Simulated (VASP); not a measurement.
## Cr2CoO4 (Cochromite): magnetic orders

Is Cr2CoO4 (Cochromite) a ferromagnet or an antiferromagnet at this level? The start is a cell from a database of measured crystal structures.

Main program and level: VASP 6.6.1; PBE, DFT+U (Co d 3.5 eV, Cr d 3.5 eV), spin-polarised, from parallel moments; plane waves and PAW (Cr_pv, Co, O), in the first sound run; inputs show where later runs differ.

### Step 1. Set-up

The structure is cubic, space group Fd-3m (No. 227). The conventional cell has a = 8.335 Å, b = 8.335 Å, c = 8.335 Å, α = 90.00°, β = 90.00°, γ = 90.00°. Nearest to Cr lie 6 O at 2.00 Å. Nearest to Co lie 4 O at 1.96 Å. Nearest to O lie 1 Co at 1.96 Å and 3 Cr at 2.00 Å. Farther neighbours and most contacts between anions are not listed.

As a file:

```cif
data_structure
_symmetry_space_group_name_H-M 'Fd-3m:1'
_symmetry_Int_Tables_number 227
_cell_length_a 8.3346
_cell_length_b 8.3346
_cell_length_c 8.3346
_cell_angle_alpha 90.000
_cell_angle_beta 90.000
_cell_angle_gamma 90.000
_cell_volume 578.97
loop_
_atom_site_label
_atom_site_type_symbol
_atom_site_symmetry_multiplicity
_atom_site_Wyckoff_symbol
_atom_site_fract_x
_atom_site_fract_y
_atom_site_fract_z
_atom_site_occupancy
Cr1 Cr 16 d 0.12500 0.62500 0.12500 1
Co1 Co 8 a 0.25000 0.25000 0.25000 1
O1 O 32 e 0.38600 0.38600 0.38600 1
```

### Step 2. Magnetic order, start order ferro

Each run starts from other signs of the moments at the same geometry and cutoff; gentle mixing helps it keep them. Any wave vector in a name is a fraction of the reciprocal vectors of the first cell as typed.

INCAR reads:

```
SYSTEM = Cr2CoO4
PREC = Normal
ENCUT = 480
EDIFF = 1E-06
NELM = 150
ISMEAR = -1
SIGMA = 0.05
LREAL = .FALSE.
ALGO = Normal
GGA = PE
NBANDS = 79
ISPIN = 2
MAGMOM = 3 3 3 3 3 3 0 0 0 0 0 0 0 0
LDAU = .TRUE.
LDAUTYPE = 2
LDAUL = 2 2 -1
LDAUU = 3.5 3.5 0
LDAUJ = 0 0 0
LDAUPRINT = 1
LASPH = .TRUE.
LMAXMIX = 4
LORBIT = 11
LWAVE = .FALSE.
LCHARG = .TRUE.
KPAR = 4
AMIX = 0.2
BMIX = 1E-04
AMIX_MAG = 0.8
BMIX_MAG = 1E-04
```

POSCAR reads:

```
Cr2CoO4
1.0
    0.0000000000      4.1673000000      4.1673000000
    4.1673000000      0.0000000000      4.1673000000
    4.1673000000      4.1673000000      0.0000000000
Cr Co O
4 2 8
Direct
    0.1250000000      0.1250000000      0.1250000000
    0.6250000000      0.1250000000      0.1250000000
    0.1250000000      0.1250000000      0.6250000000
    0.1250000000      0.6250000000      0.1250000000
    0.7500000000      0.7500000000      0.7500000000
    0.5000000000      0.5000000000      0.5000000000
    0.8860000000      0.8860000000      0.8860000000
    0.9080000000      0.3640000000      0.3640000000
    0.8860000000      0.8860000000      0.3420000000
    0.3640000000      0.9080000000      0.3640000000
    0.3420000000      0.8860000000      0.8860000000
    0.3640000000      0.3640000000      0.3640000000
    0.8860000000      0.3420000000      0.8860000000
    0.3640000000      0.3640000000      0.9080000000
```

KPOINTS reads:

```
Automatic mesh
0
Gamma
6 6 6
0 0 0
```

The projector-augmented-wave data sets are Cr_pv, Co and O (PBE family, release 64).

The run is started by

```sh
mpirun -np 4 vasp_std
```

The log of the run:

```text
[banner, memory and clock lines left out]
running    4 mpi-ranks, on    1 nodes
 distrk:  each k-point on    1 cores,    4 groups
 distr:  one band on    1 cores,    1 groups

 POSCAR found type information on POSCAR CrCoO
 POSCAR found :  3 types and      14 ions
 LDA part: xc-table for (Slater+PW92), standard interpolation
 POSCAR, INCAR and KPOINTS ok, starting setup
 FFT: planning ... GRIDC
 FFT: planning ... GRID_SOFT
 FFT: planning ... GRID
 WAVECAR not read
 entering main loop
       N       E                     dE             d eps       ncg     rms          rms(c)
DAV:   1     0.155354342683E+04    0.15535E+04   -0.55397E+04  5072   0.162E+03
DAV:   2     0.116915472788E+03   -0.14366E+04   -0.13187E+04  5115   0.491E+02
DAV:   3    -0.105309590724E+03   -0.22223E+03   -0.20802E+03  5582   0.200E+02
DAV:   4    -0.117744515154E+03   -0.12435E+02   -0.12214E+02  5718   0.486E+01
DAV:   5    -0.118088176049E+03   -0.34366E+00   -0.34293E+00  6639   0.838E+00    0.496E+01
DAV:   6    -0.102137107115E+03    0.15951E+02   -0.59479E+01  7277   0.518E+01    0.349E+01
DAV:   7    -0.103649907366E+03   -0.15128E+01   -0.17619E+01  6951   0.271E+01    0.241E+01
DAV:   8    -0.104158508761E+03   -0.50860E+00   -0.19720E+00  5517   0.755E+00    0.199E+01
DAV:   9    -0.104570357694E+03   -0.41185E+00   -0.40877E-01  6316   0.401E+00    0.757E+00
DAV:  10    -0.104683828959E+03   -0.11347E+00   -0.11647E-01  6466   0.276E+00    0.210E+00
DAV:  11    -0.104695558062E+03   -0.11729E-01   -0.28039E-02  6598   0.982E-01    0.775E-01
DAV:  12    -0.104696337652E+03   -0.77959E-03   -0.11058E-02  6046   0.478E-01    0.368E-01
DAV:  13    -0.104697363498E+03   -0.10258E-02   -0.30129E-03  6234   0.332E-01    0.203E-01
DAV:  14    -0.104697279108E+03    0.84390E-04   -0.39157E-04  6791   0.128E-01    0.121E-01
DAV:  15    -0.104697397618E+03   -0.11851E-03   -0.23020E-04  6818   0.818E-02    0.712E-02
DAV:  16    -0.104697430555E+03   -0.32937E-04   -0.39966E-05  6842   0.453E-02    0.155E-02
DAV:  17    -0.104697431375E+03   -0.81996E-06   -0.75221E-06  6432   0.184E-02
   1 F= -.10469743E+03 E0= -.10469743E+03  d E =-.101839E-09  mag=    18.0000
```

It took 2.3 min on 4 MPI ranks of AMD EPYC 7R43, shared host; peak memory 1.3 GiB; 9 min of CPU time.

The logs omit lines about the potential files and the build; timing stands in the text.

OUTCAR, selected parts (step 2):

```text
ion  position               nearest neighbor table
   1  0.125  0.125  0.125-   8 2.00  10 2.00  11 2.00  13 2.00   9 2.00  14 2.00   2 2.95   3 2.95
                             4 2.95   3 2.95   4 2.95   2 2.95
   2  0.625  0.125  0.125-   7 2.00  12 2.00  10 2.00   9 2.00  13 2.00  14 2.00   1 2.95   3 2.95
                             4 2.95   1 2.95   3 2.95   4 2.95
   3  0.125  0.125  0.625-   7 2.00  12 2.00  10 2.00  11 2.00   8 2.00  13 2.00   1 2.95   1 2.95
                             2 2.95   4 2.95   4 2.95   2 2.95
   4  0.125  0.625  0.125-   7 2.00  12 2.00   9 2.00  11 2.00   8 2.00  14 2.00   1 2.95   3 2.95
                             1 2.95   2 2.95   3 2.95   2 2.95
   5  0.750  0.750  0.750-   9 1.96  11 1.96  13 1.96   7 1.96
   6  0.500  0.500  0.500-   8 1.96  10 1.96  14 1.96  12 1.96
   7  0.886  0.886  0.886-   5 1.96   3 2.00   4 2.00   2 2.00
   8  0.908  0.364  0.364-   6 1.96   1 2.00   4 2.00   3 2.00
   9  0.886  0.886  0.342-   5 1.96   1 2.00   4 2.00   2 2.00
  10  0.364  0.908  0.364-   6 1.96   1 2.00   3 2.00   2 2.00
  11  0.342  0.886  0.886-   5 1.96   1 2.00   4 2.00   3 2.00
  12  0.364  0.364  0.364-   6 1.96   3 2.00   4 2.00   2 2.00
  13  0.886  0.342  0.886-   5 1.96   1 2.00   3 2.00   2 2.00
  14  0.364  0.364  0.908-   6 1.96   1 2.00   4 2.00   2 2.00

  LATTYP: Found a face centered cubic cell.
 ALAT       =     8.3346000000

 Subroutine GETGRP returns: Found 48 space group operations
 (whereof 24 operations were pure point group operations)

The static configuration has the point symmetry T_d .
 The point group associated with its full space group is O_h .

 Found     16 irreducible k-points:

   k-points           NKPTS =     16   k-points in BZ     NKDIM =     16   number of bands    NBANDS=     79

   dimension x,y,z NGX =    32 NGY =   32 NGZ =   32
   dimension x,y,z NGXF=    64 NGYF=   64 NGZF=   64

   ENCUT  =  480.0 eV  35.28 Ry    5.94 a.u.  10.53 10.53 10.53*2*pi/ulx,y,z

   NELECT =     114.0000    total number of electrons

 k-points in reciprocal lattice and weights: Automatic mesh
   0.00000000  0.00000000  0.00000000       0.005
   0.16666667  0.00000000  0.00000000       0.037
   0.33333333  0.00000000  0.00000000       0.037
   0.50000000  0.00000000  0.00000000       0.019
   0.16666667  0.16666667  0.00000000       0.028
   0.33333333  0.16666667  0.00000000       0.111
   0.50000000  0.16666667  0.00000000       0.111
  -0.33333333  0.16666667  0.00000000       0.111
  -0.16666667  0.16666667  0.00000000       0.056
[...]
-0.33333333  0.33333333  0.16666667       0.111
  -0.33333333  0.50000000  0.16666667       0.056

atom =   1  type =  1  l = 2

 onsite density matrix

spin component  1

  0.9532  0.0001  0.0088  0.0001 -0.0000
  0.0001  0.9532 -0.0044  0.0001  0.0076
  0.0088 -0.0044  0.3170 -0.0044  0.0000
  0.0001  0.0001 -0.0044  0.9532 -0.0076
 -0.0000  0.0076  0.0000 -0.0076  0.3170

spin component  2

  0.0470 -0.0008 -0.0086 -0.0008  0.0000
 -0.0008  0.0470  0.0043 -0.0008 -0.0074
 -0.0086  0.0043  0.2148  0.0043  0.0000
 -0.0008 -0.0008  0.0043  0.0470  0.0074
  0.0000 -0.0074  0.0000  0.0074  0.2148

 occupancies and eigenvectors

  o =  0.0455  v =  0.0000  0.0000  0.0000  0.0000  0.0000 -0.5774 -0.5774 -0.0000 -0.5774 -0.0000      0.0000  0.0000  0.0000  0.0000  0.0000  0.0000  0.0000  0.0000  0.0000  0.0000
  o =  0.0471  v =  0.0000  0.0000  0.0000  0.0000  0.0000 -0.8139  0.4415 -0.0623  0.3725  0.0031      0.0000  0.0000  0.0000  0.0000  0.0000  0.0000  0.0000  0.0000  0.0000  0.0000
  o =  0.0471  v =  0.0000  0.0000  0.0000  0.0000  0.0000  0.0398  0.6850  0.0031 -0.7248  0.0623      0.0000  0.0000  0.0000  0.0000  0.0000  0.0000  0.0000  0.0000  0.0000  0.0000
  o =  0.2155  v =  0.0000  0.0000  0.0000  0.0000  0.0000  0.0401 -0.0472 -0.7864  0.0071  0.6146      0.0000  0.0000  0.0000  0.0000  0.0000  0.0000  0.0000  0.0000  0.0000  0.0000
  o =  0.2155  v =  0.0000  0.0000  0.0000  0.0000  0.0000 -0.0314 -0.0191  0.6146  0.0505  0.7864      0.0000  0.0000  0.0000  0.0000  0.0000  0.0000  0.0000  0.0000  0.0000  0.0000
  o =  0.3168  v = -0.0139  0.0075  0.9988  0.0064 -0.0462  0.0000  0.0000  0.0000  0.0000  0.0000      0.0000  0.0000  0.0000  0.0000  0.0000  0.0000  0.0000  0.0000  0.0000  0.0000
  o =  0.3168  v =  0.0006  0.0117 -0.0462 -0.0123 -0.9988  0.0000  0.0000  0.0000  0.0000  0.0000      0.0000  0.0000  0.0000  0.0000  0.0000  0.0000  0.0000  0.0000  0.0000  0.0000
  o =  0.9533  v =  0.3221  0.4886  0.0067 -0.8107  0.0156  0.0000  0.0000  0.0000  0.0000  0.0000      0.0000  0.0000  0.0000  0.0000  0.0000  0.0000  0.0000  0.0000  0.0000  0.0000
  o =  0.9533  v =  0.7502 -0.6540  0.0156 -0.0961 -0.0067  0.0000  0.0000  0.0000  0.0000  0.0000      0.0000  0.0000  0.0000  0.0000  0.0000  0.0000  0.0000  0.0000  0.0000  0.0000
  o =  0.9533  v =  0.5774  0.5774  0.0000  0.5774  0.0000  0.0000  0.0000  0.0000  0.0000  0.0000      0.0000  0.0000  0.0000  0.0000  0.0000  0.0000  0.0000  0.0000  0.0000  0.0000

atom =   2  type =  1  l = 2

 onsite density matrix

spin component  1

  0.9532 -0.0001 -0.0088  0.0001  0.0000
 -0.0001  0.9532 -0.0044 -0.0001  0.0076
 -0.0088 -0.0044  0.3170  0.0044  0.0000
  0.0001 -0.0001  0.0044  0.9532  0.0076
  0.0000  0.0076  0.0000  0.0076  0.3170

spin component  2

  0.0470  0.0008  0.0086 -0.0008  0.0000
  0.0008  0.0470  0.0043  0.0008 -0.0074
  0.0086  0.0043  0.2148 -0.0043  0.0000
 -0.0008  0.0008 -0.0043  0.0470 -0.0074
  0.0000 -0.0074  0.0000 -0.0074  0.2148

 occupancies and eigenvectors

  o =  0.0455  v =  0.0000  0.0000  0.0000  0.0000  0.0000  0.5774 -0.5774 -0.0000  0.5774 -0.0000      0.0000  0.0000  0.0000  0.0000  0.0000  0.0000  0.0000  0.0000  0.0000  0.0000
  o =  0.0471  v =  0.0000  0.0000  0.0000  0.0000  0.0000 -0.7604 -0.6340  0.0582  0.1263 -0.0224      0.0000  0.0000  0.0000  0.0000  0.0000  0.0000  0.0000  0.0000  0.0000  0.0000
  o =  0.0471  v =  0.0000  0.0000  0.0000  0.0000  0.0000  0.2931 -0.5119 -0.0224 -0.8051 -0.0582      0.0000  0.0000  0.0000  0.0000  0.0000  0.0000  0.0000  0.0000  0.0000  0.0000
  o =  0.2155  v =  0.0000  0.0000  0.0000  0.0000  0.0000 -0.0422 -0.0458 -0.8275 -0.0035  0.5579      0.0000  0.0000  0.0000  0.0000  0.0000  0.0000  0.0000  0.0000  0.0000  0.0000
  o =  0.2155  v =  0.0000  0.0000  0.0000  0.0000  0.0000  0.0285 -0.0223  0.5579 -0.0508  0.8275      0.0000  0.0000  0.0000  0.0000  0.0000  0.0000  0.0000  0.0000  0.0000  0.0000
  o =  0.3168  v =  0.0139  0.0075  0.9985 -0.0063 -0.0512  0.0000  0.0000  0.0000  0.0000  0.0000      0.0000  0.0000  0.0000  0.0000  0.0000  0.0000  0.0000  0.0000  0.0000  0.0000
[...]
o =  0.9613  v =  0.0000  0.0000  0.0000  0.0000  0.0000  0.0000  0.0000  0.0375 -0.0000 -0.9993      0.0000  0.0000  0.0000  0.0000  0.0000  0.0000  0.0000  0.0000  0.0000  0.0000
  o =  0.9678  v =  0.0000  0.0000  0.9805 -0.0000 -0.1966  0.0000  0.0000  0.0000  0.0000  0.0000      0.0000  0.0000  0.0000  0.0000  0.0000  0.0000  0.0000  0.0000  0.0000  0.0000
  o =  0.9678  v =  0.0000 -0.0000  0.1966 -0.0000  0.9805  0.0000  0.0000  0.0000  0.0000  0.0000      0.0000  0.0000  0.0000  0.0000  0.0000  0.0000  0.0000  0.0000  0.0000  0.0000
  o =  0.9890  v =  0.0000 -0.1531  0.0000  0.9882 -0.0000  0.0000  0.0000  0.0000  0.0000  0.0000      0.0000  0.0000  0.0000  0.0000  0.0000  0.0000  0.0000  0.0000  0.0000  0.0000
  o =  0.9890  v =  0.0000  0.9882  0.0000  0.1531  0.0000  0.0000  0.0000  0.0000  0.0000  0.0000      0.0000  0.0000  0.0000  0.0000  0.0000  0.0000  0.0000  0.0000  0.0000  0.0000
  o =  0.9890  v =  1.0000  0.0000  0.0000  0.0000  0.0000  0.0000  0.0000  0.0000  0.0000  0.0000      0.0000  0.0000  0.0000  0.0000  0.0000  0.0000  0.0000  0.0000  0.0000  0.0000

 average (electrostatic) potential at core
       1 -70.1245       2 -70.1245       3 -70.1245       4 -70.1245       5 -82.4556
       6 -82.4556       7 -68.9690       8 -68.9690       9 -68.9690      10 -68.9690
      11 -68.9690      12 -68.9690      13 -68.9690      14 -68.9690

 E-fermi :   6.7395

 spin component 1
 k-point     1 :       0.0000    0.0000    0.0000
  band No.  band energies     occupation
    ...
     62       4.9554      1.00000
     63       4.9554      1.00000
     64       4.9969      1.00000
     65       4.9970      1.00000
     66       4.9970      1.00000
     67       9.5444      0.00000
     68       9.5930      0.00000
     69       9.5932      0.00000
     70       9.5939      0.00000
     71       9.7335      0.00000
    ...

 k-point     2 :       0.1667    0.0000    0.0000
  band No.  band energies     occupation
    ...
     62       4.9066      1.00000
     63       4.9467      1.00000
     64       5.1353      1.00000
     65       5.1355      1.00000
     66       5.2147      1.00000
     67       9.4968      0.00000
     68       9.5331      0.00000
     69       9.5335      0.00000
     70       9.6107      0.00000
     71       9.6115      0.00000
    ...

 k-point     3 :       0.3333    0.0000    0.0000
  band No.  band energies     occupation
    ...
     62       4.9816      1.00000
     63       5.0497      1.00000
     64       5.2514      1.00000
     65       5.2516      1.00000
     66       5.3215      1.00000
     67       9.3299      0.00000
     68       9.3878      0.00000
     69       9.3881      0.00000
     70       9.4151      0.00000
     71       9.4161      0.00000
    ...

 k-point     4 :       0.5000    0.0000    0.0000
  band No.  band energies     occupation
    ...
     62       5.1514      1.00000
     63       5.1517      1.00000
     64       5.2327      1.00000
     65       5.2330      1.00000
     66       5.3458      1.00000
     67       9.2558      0.00000
     68       9.3129      0.00000
     69       9.3132      0.00000
     70       9.3302      0.00000
     71       9.3312      0.00000
    ...

 k-point     5 :       0.1667    0.1667    0.0000
  band No.  band energies     occupation
    ...
     62       4.8812      1.00000
     63       4.9043      1.00000
     64       5.0495      1.00000
     65       5.3096      1.00000
     66       5.3096      1.00000
     67       9.3045      0.00000
     68       9.4015      0.00000
     69       9.5419      0.00000
     70       9.5420      0.00000
     71       9.6357      0.00000
    ...

 k-point     6 :       0.3333    0.1667    0.0000
  band No.  band energies     occupation
    ...
     62       4.9734      1.00000
     63       5.0175      1.00000
     64       5.1760      1.00000
     65       5.4270      1.00000
     66       5.4363      1.00000
     67       9.0809      0.00000
     68       9.1956      0.00000
     69       9.3762      0.00000
     70       9.4069      0.00000
     71       9.5534      0.00000
    ...

  Total        9.3439193      9.3439193      9.3439193      0.0000000      0.0000000      0.0000000
  in kB      103.4297246    103.4297246    103.4297246      0.0000000      0.0000000      0.0000000
  external PRESSURE =     103.4297246 kB  Pullay stress =       0.0000000 kB

  energy-cutoff  :      480.00
  volume of cell :      144.74
      direct lattice vectors                 reciprocal lattice vectors
     0.000000000  4.167300000  4.167300000    -0.119981763  0.119981763  0.119981763
     4.167300000  0.000000000  4.167300000     0.119981763 -0.119981763  0.119981763
     4.167300000  4.167300000  0.000000000     0.119981763  0.119981763 -0.119981763

 POSITION                                       TOTAL-FORCE (eV/Angst)
 -----------------------------------------------------------------------------------
      1.04183      1.04183      1.04183        -0.000000      0.000000      0.000000
      1.04183      3.12548      3.12548        -0.000000      0.000000      0.000000
      3.12548      3.12548      1.04183        -0.000000      0.000000      0.000000
      3.12548      1.04183      3.12548        -0.000000      0.000000      0.000000
      6.25095      6.25095      6.25095        -0.000000      0.000000      0.000000
      4.16730      4.16730      4.16730        -0.000000      0.000000      0.000000
      7.38446      7.38446      7.38446        -0.102058     -0.102058     -0.102058
      3.03379      5.30081      5.30081         0.102058     -0.102058     -0.102058
      5.11744      5.11744      7.38446         0.102058      0.102058     -0.102058
      5.30081      3.03379      5.30081        -0.102058      0.102058     -0.102058
      7.38446      5.11744      5.11744        -0.102058      0.102058      0.102058
      3.03379      3.03379      3.03379         0.102058      0.102058      0.102058
      5.11744      7.38446      5.11744         0.102058     -0.102058      0.102058
      5.30081      5.30081      3.03379        -0.102058     -0.102058      0.102058
 -----------------------------------------------------------------------------------
    total drift:                               -0.000000     -0.000000      0.000000

  FREE ENERGIE OF THE ION-ELECTRON SYSTEM (eV)
  ---------------------------------------------------
  free  energy   TOTEN  =      -104.6974313751 eV

  energy  without entropy=     -104.6974313750  energy(sigma->0) =     -104.69743138

 total charge
# of ion       s       p       d       tot
------------------------------------------
    1        0.306   6.359   4.032  10.697
    2        0.306   6.359   4.032  10.697
    3        0.306   6.359   4.032  10.697
    4        0.306   6.359   4.032  10.697
    5        0.345   0.429   7.125   7.900
    6        0.345   0.429   7.125   7.900
    7        1.557   3.523   0.000   5.080
    8        1.557   3.523   0.000   5.080
    9        1.557   3.523   0.000   5.080
   10        1.557   3.523   0.000   5.080
   11        1.557   3.523   0.000   5.080
   12        1.557   3.523   0.000   5.080
   13        1.557   3.523   0.000   5.080
   14        1.557   3.523   0.000   5.080
--------------------------------------------------
tot         14.375  54.473  30.380  99.228

 magnetization (x)
# of ion       s       p       d       tot
------------------------------------------
    1        0.031   0.032   2.917   2.980
    2        0.031   0.032   2.917   2.980
    3        0.031   0.032   2.917   2.980
    4        0.031   0.032   2.917   2.980
    5        0.024   0.052   2.652   2.728
    6        0.024   0.052   2.652   2.728
    7        0.001   0.012   0.000   0.013
    8        0.001   0.012   0.000   0.013
    9        0.001   0.012   0.000   0.013
   10        0.001   0.012   0.000   0.013
   11        0.001   0.012   0.000   0.013
   12        0.001   0.012   0.000   0.013
   13        0.001   0.012   0.000   0.013
   14        0.001   0.012   0.000   0.013
--------------------------------------------------
tot          0.182   0.326  16.971  17.479

[... 6 further parts left out ...]
```

The magnetic state follows from one typed start and may not be the lowest. The gap is read on the k-mesh alone, so it is an upper bound where the band edges lie off the mesh.

Numbers from this step:

* electronic cycles: 17
* electrons: 114
* free energy (TOTEN): -104.6974 eV
* Fermi energy: 6.739 eV
* moment of the cell, from the last line of the log: 18 μB
* metallic: no
* gap on the k-mesh: 2.621 eV
* least direct gap on the k-mesh: 2.621 eV

Spin moment in the PAW sphere by atom:

| atom | spin moment in the PAW sphere (μB) |
| --- | --- |
| Cr1 | 2.98 |
| Cr2 | 2.98 |
| Cr3 | 2.98 |
| Cr4 | 2.98 |
| Co5 | 2.73 |
| Co6 | 2.73 |
| O7 | 0.01 |
| O8 | 0.01 |
| O9 | 0.01 |
| O10 | 0.01 |
| O11 | 0.01 |
| O12 | 0.01 |
| O13 | 0.01 |
| O14 | 0.01 |

Force by atom:

| atom | x (eV/Å) | y (eV/Å) | z (eV/Å) | size |
| --- | --- | --- | --- | --- |
| Cr1 | 0.000 | 0.000 | 0.000 | 0.000 |
| Cr2 | 0.000 | 0.000 | 0.000 | 0.000 |
| Cr3 | 0.000 | 0.000 | 0.000 | 0.000 |
| Cr4 | 0.000 | 0.000 | 0.000 | 0.000 |
| Co5 | 0.000 | 0.000 | 0.000 | 0.000 |
| Co6 | 0.000 | 0.000 | 0.000 | 0.000 |
| O7 | -0.102 | -0.102 | -0.102 | 0.177 |
| O8 | 0.102 | -0.102 | -0.102 | 0.177 |
| O9 | 0.102 | 0.102 | -0.102 | 0.177 |
| O10 | -0.102 | 0.102 | -0.102 | 0.177 |
| O11 | -0.102 | 0.102 | 0.102 | 0.177 |
| O12 | 0.102 | 0.102 | 0.102 | 0.177 |
| O13 | 0.102 | -0.102 | 0.102 | 0.177 |
| O14 | -0.102 | -0.102 | 0.102 | 0.177 |

Spin density in the ac plane at fractional y = 0.342, with atoms of O within 0.2 Å of it.

Ten even steps from '0' (-0.01 e/Å³) to '9' (0.44 e/Å³), each cell a mean:
```
0110000001100000
0000001000000000
0000001100000000
0000000000000000
0000000110000000
1100000241000001
2210000297100001
2210000179410000
0110001012210100
0000001100000110
0000000000000000
0000000000000000
0000000000000000
1100000111000001
2210000122100001
2210000022100000
```
Columns run along a (5.9 Å), rows up along c (5.9 Å). Atoms in or near the plane, at fractional coordinates: O at (0.91, 0.36), O at (0.36, 0.36), O at (0.89, 0.89), O at (0.36, 0.91).

[end of part 1 of 3]

[Lines on the potential files, build, host, timing and source positions are cut from VASP's logs without a mark.]

[Logs are printed without paths, hosts, clocks, repeated set-up lines and the standing remarks that a program may print on its own settings, such as how far it seeks lower states.]

[Hosts, paths, dates, database ids (printed as entryN), source tags and the programs' standing remarks are cut or masked in the printed files.]

[Runs that stopped without an error message from VASP are left out.]

[In band tables of VASP the shares of atoms and orbitals are scaled to a sum of 1 inside the atoms' spheres.]
